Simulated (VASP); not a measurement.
# SrIrO3 (Pm-3m) in VASP: further runs, part 3 of 3

VASP 6.6.1. The steps go on from the part before.

### 4 Single point, PBEsol

The input, INCAR:

```
  ALGO = Normal
  EDIFF = 1E-6
  ENCUT = 520
  GGA = PS
  ISIF = 2
  ISMEAR = -1
  LASPH = T
  LCHARG = T
  LELF = T
  LREAL = F
  LVHAR = T
  LWAVE = F
  NBANDS = 26
  NELM = 100
  PREC = Accurate
  SIGMA = 0.1
```

The input, KPOINTS:

```
k-points
0
Gamma
  6 6 6
```

The input, POSCAR:

```
SrIrO3
1.0
    3.9980480000      0.0000000000      0.0000000000
    0.0000000000      3.9980480000      0.0000000000
    0.0000000000      0.0000000000      3.9980480000
Sr Ir O
1 1 3
Direct
    0.0000000000      0.0000000000      0.0000000000
    0.5000000000      0.5000000000      0.5000000000
    0.5000000000      0.5000000000      0.0000000000
    0.5000000000      0.0000000000      0.5000000000
    0.0000000000      0.5000000000      0.5000000000
```

Potentials or basis: VASP PAW PBE potentials, release 64 (Sr_sv, Ir, O).

Started as:

```
$ cat potpaw_PBE.64/Sr_sv/POTCAR potpaw_PBE.64/Ir/POTCAR potpaw_PBE.64/O/POTCAR > POTCAR
$ mpirun -np 1 vasp_std > vasp.out
```

OUTCAR:

```text
EDIFF = 1E-6
   ENCUT = 520
   GGA = PS
   ISIF = 2
   ISMEAR = -1
   LASPH = T
   LREAL = F
   NELM = 100
   PREC = Accurate

 ion  position               nearest neighbor table
   1  0.000  0.000  0.000-   3 2.83   4 2.83   5 2.83   4 2.83   5 2.83   3 2.83   5 2.83   5 2.83
                             3 2.83   4 2.83   4 2.83   3 2.83   2 3.46   2 3.46   2 3.46   2 3.46
   2  0.500  0.500  0.500-   3 2.00   4 2.00   5 2.00   3 2.00   4 2.00   5 2.00   1 3.46   1 3.46
                             1 3.46   1 3.46   1 3.46   1 3.46   1 3.46   1 3.46
   3  0.500  0.500  0.000-   2 2.00   2 2.00   1 2.83   1 2.83   1 2.83   1 2.83
   4  0.500  0.000  0.500-   2 2.00   2 2.00   1 2.83   1 2.83   1 2.83   1 2.83
   5  0.000  0.500  0.500-   2 2.00   2 2.00   1 2.83   1 2.83   1 2.83   1 2.83

  LATTYP: Found a simple cubic cell.
 ALAT       =     3.9980480000

  Lattice vectors:

 A1 = (   3.9980480000,   0.0000000000,   0.0000000000)
 A2 = (   0.0000000000,   3.9980480000,   0.0000000000)
 A3 = (   0.0000000000,   0.0000000000,   3.9980480000)

Analysis of symmetry for initial positions (statically):
=====================================================================
 Subroutine PRICEL returns:
 Original cell was already a primitive cell.

 Routine SETGRP: Setting up the symmetry group for a
 simple cubic supercell.

 Subroutine GETGRP returns: Found 48 space group operations
 (whereof 48 operations were pure point group operations)
 out of a pool of 48 trial point group operations.

The static configuration has the point symmetry O_h .

Analysis of symmetry for dynamics (positions and initial velocities):
=====================================================================
 Subroutine PRICEL returns:
 Original cell was already a primitive cell.

 Routine SETGRP: Setting up the symmetry group for a
 simple cubic supercell.

 Subroutine GETGRP returns: Found 48 space group operations
 (whereof 48 operations were pure point group operations)
 out of a pool of 48 trial point group operations.

The dynamic configuration has the point symmetry O_h .

 Subroutine INISYM returns: Found 48 space group operations
 (whereof 48 operations are pure point group operations),
 and found     1 'primitive' translations

----------------------------------------------------------------------------------------

                                     Primitive cell

  volume of cell :      63.9063

  direct lattice vectors                    reciprocal lattice vectors
     3.998048000  0.000000000  0.000000000     0.250122060  0.000000000  0.000000000
     0.000000000  3.998048000  0.000000000     0.000000000  0.250122060  0.000000000
     0.000000000  0.000000000  3.998048000     0.000000000  0.000000000  0.250122060

  length of vectors
     3.998048000  3.998048000  3.998048000     0.250122060  0.250122060  0.250122060

  position of ions in fractional coordinates (direct lattice)
     0.000000000  0.000000000  0.000000000
     0.500000000  0.500000000  0.500000000
     0.500000000  0.500000000  0.000000000
     0.500000000  0.000000000  0.500000000
     0.000000000  0.500000000  0.500000000

  ion indices of the primitive-cell ions
   primitive index   ion index
                 1           1
[... 28 lines left out ...]

 Found     20 irreducible k-points:

 Following reciprocal coordinates:
            Coordinates               Weight
  0.000000  0.000000  0.000000      1.000000
  0.166667  0.000000  0.000000      6.000000
  0.333333  0.000000  0.000000      6.000000
  0.500000  0.000000  0.000000      3.000000
  0.166667  0.166667  0.000000     12.000000
  0.333333  0.166667  0.000000     24.000000
[... 12 lines left out ...]
  0.500000  0.500000  0.333333      6.000000
  0.500000  0.500000  0.500000      1.000000
   k-points           NKPTS =     20   k-points in BZ     NKDIM =     20   number of bands    NBANDS=     26
   number of dos      NEDOS =    301   number of ions     NIONS =      5
   total plane-waves  NPLWV =  27000
   dimension x,y,z NGX =    30 NGY =   30 NGZ =   30
   dimension x,y,z NGXF=    60 NGYF=   60 NGZF=   60
   ions per type =               1   1   3
   NGX,Y,Z   is equivalent  to a cutoff of  12.47, 12.47, 12.47 a.u.
   NGXF,Y,Z  is equivalent  to a cutoff of  24.95, 24.95, 24.95 a.u.
 SYSTEM =  unknown system
   PREC   = accura    normal or accurate (medium, high low for compatibility)
   ISTART =      0    job   : 0-new  1-cont  2-samecut
   ICHARG =      2    charge: 1-file 2-atom 10-const
   ISPIN  =      1    spin polarized calculation?
   LNONCOLLINEAR =      F non collinear calculations
   LSORBIT =      F    spin-orbit coupling
   LASPH  =      T    aspherical Exc in radial PAW
   ENCUT  =  520.0 eV  38.22 Ry    6.18 a.u.   7.43  7.43  7.43*2*pi/ulx,y,z
   NELM   =    100;   NELMIN=  2; NELMDL= -5     # of ELM steps
   EDIFF  = 0.1E-05   stopping-criterion for ELM
   LREAL  =      F    real-space projection
   EDIFFG = 0.1E-04   stopping-criterion for IOM
   NSW    =      0    number of steps for IOM
   IBRION =     -1    ionic relax: 0-MD 1-quasi-New 2-CG
   NFREE  =      0    steps in history (QN), initial steepest desc. (CG)
   ISIF   =      2    stress and relaxation
   ISYM   =      2    0-nonsym 1-usesym 2-fastsym
   POTIM  = 0.5000    time-step for ionic-motion
   TEBEG  =    0.0;   TEEND  =   0.0 temperature during run
   PSTRESS=    0.0 pullay stress
   NELECT =      37.0000    total number of electrons
   NUPDOWN=      -1.0000    fix difference up-down
   EMIN   =  10.00;   EMAX   =-10.00  energy-range for DOS
   EFERMI =   0.00;   METHOD = LEGACY
   ISMEAR =    -1;   SIGMA  =   0.10  broadening in eV -4-tet -1-fermi 0-gaus
   EFERMI_NEDOS =   21; number of points for ismear=-14 and -15
   IALGO  =     38    algorithm
   IMIX   =      4    mixing-type and parameters
     AMIX     =   0.40;   BMIX     =  1.00
     AMIX_MAG =   1.60;   BMIX_MAG =  1.00
  volume/ion in A,a.u.               =      12.78        86.25
  Fermi-wavevector in a.u.,A,eV,Ry     =   1.364460  2.578455 25.330653  1.861750
  Thomas-Fermi vector in A             =   2.490774
   LORBIT       =      0    0 simple, 1 ext, 2 COOP (PROOUT), +10 PAW based schemes
   GGA     = PS    functional components
   LHFCALC =     F    Hartree Fock is set to
   AEXX    =    0.0000 exact exchange contribution
   IVDW    =     0    specifies the selected vdW correction
   LEPSILON=     F    determine dielectric tensor
   LRPA    =     F    only Hartree local field effects (RPA)
 non-spin polarized calculation
  energy-cutoff  :      520.00
  volume of cell :       63.91
 maximum number of plane-waves:      1750
 NGX is ok and might be reduce to    30
   NGX = 15   NGY = 15   NGZ = 15

 number of electron      36.9999983 magnetization

 Free energy of the ion-electron system (eV)
  ---------------------------------------------------
  ext. energy  EPLUGINS =         0.00000000
  ---------------------------------------------------
  free energy    TOTEN  =       -35.02198264 eV

  energy without entropy =      -34.88532658  energy(sigma->0) =      -34.95365461

 E-fermi :   5.0854     XC(G=0): -11.4969

 val. band max:        5.0813641007   @ k =   0.5000   0.3333   0.3333
 cond. band min:       5.1309604128   @ k =   0.5000   0.3333   0.0000
 fundamental gap:      0.0495963121
 Fermi energy:         5.0854095792

 k-point     1 :       0.0000    0.0000    0.0000
  band No.  band energies     occupation
      1     -29.4004      2.00000
      2     -14.5985      2.00000
      3     -13.5927      2.00000
      4     -13.5927      2.00000
      5     -11.3981      2.00000
      6     -11.3981      2.00000
[... 569 lines left out ...]
     25      12.7361      0.00000
     26      12.7691      0.00000

------------------------ aborting loop because EDIFF is reached ----------------------------------------

  FORCE on cell =-STRESS in cart. coord.  units (eV):
  Direction    XX          YY          ZZ          XY          YZ          ZX
  --------------------------------------------------------------------------------------
  -------------------------------------------------------------------------------------
  Total       -2.2112434     -2.2112434     -2.2112434     -0.0000000      0.0000000     -0.0000000
  in kB      -55.4374346    -55.4374346    -55.4374346     -0.0000000      0.0000000     -0.0000000
  external PRESSURE =     -55.4374346 kB  Pullay stress =       0.0000000 kB

 VOLUME and BASIS-vectors are now :
 -----------------------------------------------------------------------------
  energy-cutoff  :      520.00
  volume of cell :       63.91
      direct lattice vectors                 reciprocal lattice vectors
     3.998048000  0.000000000  0.000000000     0.250122060  0.000000000  0.000000000
     0.000000000  3.998048000  0.000000000     0.000000000  0.250122060  0.000000000
     0.000000000  0.000000000  3.998048000     0.000000000  0.000000000  0.250122060

 POSITION                                       TOTAL-FORCE (eV/Angst)
 -----------------------------------------------------------------------------------
      0.00000      0.00000      0.00000         0.000000      0.000000      0.000000
      1.99902      1.99902      1.99902         0.000000      0.000000      0.000000
      1.99902      1.99902      0.00000         0.000000      0.000000      0.000000
      1.99902      0.00000      1.99902         0.000000      0.000000      0.000000
      0.00000      1.99902      1.99902         0.000000      0.000000      0.000000
 -----------------------------------------------------------------------------------
    total drift:                                0.000000      0.000000     -0.000000

  FREE ENERGIE OF THE ION-ELECTRON SYSTEM (eV)
  ---------------------------------------------------
  free  energy   TOTEN  =       -35.0219826441 eV

  energy  without entropy=      -34.8853265834  energy(sigma->0) =      -34.95365461
```

Wall time 52 s (1 thread of Intel Xeon 8259CL, shared host); peak memory 0.19 GiB.

Results:

```yaml
Free_energy: -35.0220 eV
Pressure: -5.5 GPa
Band_gap_on_the_k_mesh: zero (an odd number of electrons rules out a gap without spin polarisation)
```

Caveat: the cell stands under tension; the PAW data sets were made with another functional, which shifts forces and pressure a little; spin-orbit coupling is left out, which moves the levels of the heavy elements; an odd number of electrons without spin polarisation forces a metal; a magnetic or distorted state may lie lower.

### 5 Summary

| level | potentials or basis | gap on the mesh (eV) | pressure (GPa) |
| --- | --- | --- | --- |
| LDA | VASP PAW LDA potentials, release 64 (Sr_sv, Ir, O) | none | -10.4 |
| BLYP | VASP PAW PBE potentials, release 64 (Sr_sv, Ir, O) | none | 8.4 |
| PBEsol | VASP PAW PBE potentials, release 64 (Sr_sv, Ir, O) | none | -5.5 |

Alike in all rows: task single point; no spin polarisation; cell as given; k mesh 6 × 6 × 6; cutoff (eV) 520; smearing fermi-dirac 0.1 eV.

Caveats: spin-orbit coupling is left out, which moves the levels of the heavy elements; an odd number of electrons without spin polarisation forces a metal; a magnetic or distorted state may lie lower; the cell stands under tension (at least some runs); the PAW data sets were made with another functional, which shifts forces and pressure a little (at least some runs); the cell stands under pressure (at least some runs).

Total energies depend on the potentials used, so only differences within one code and one set of settings carry meaning.
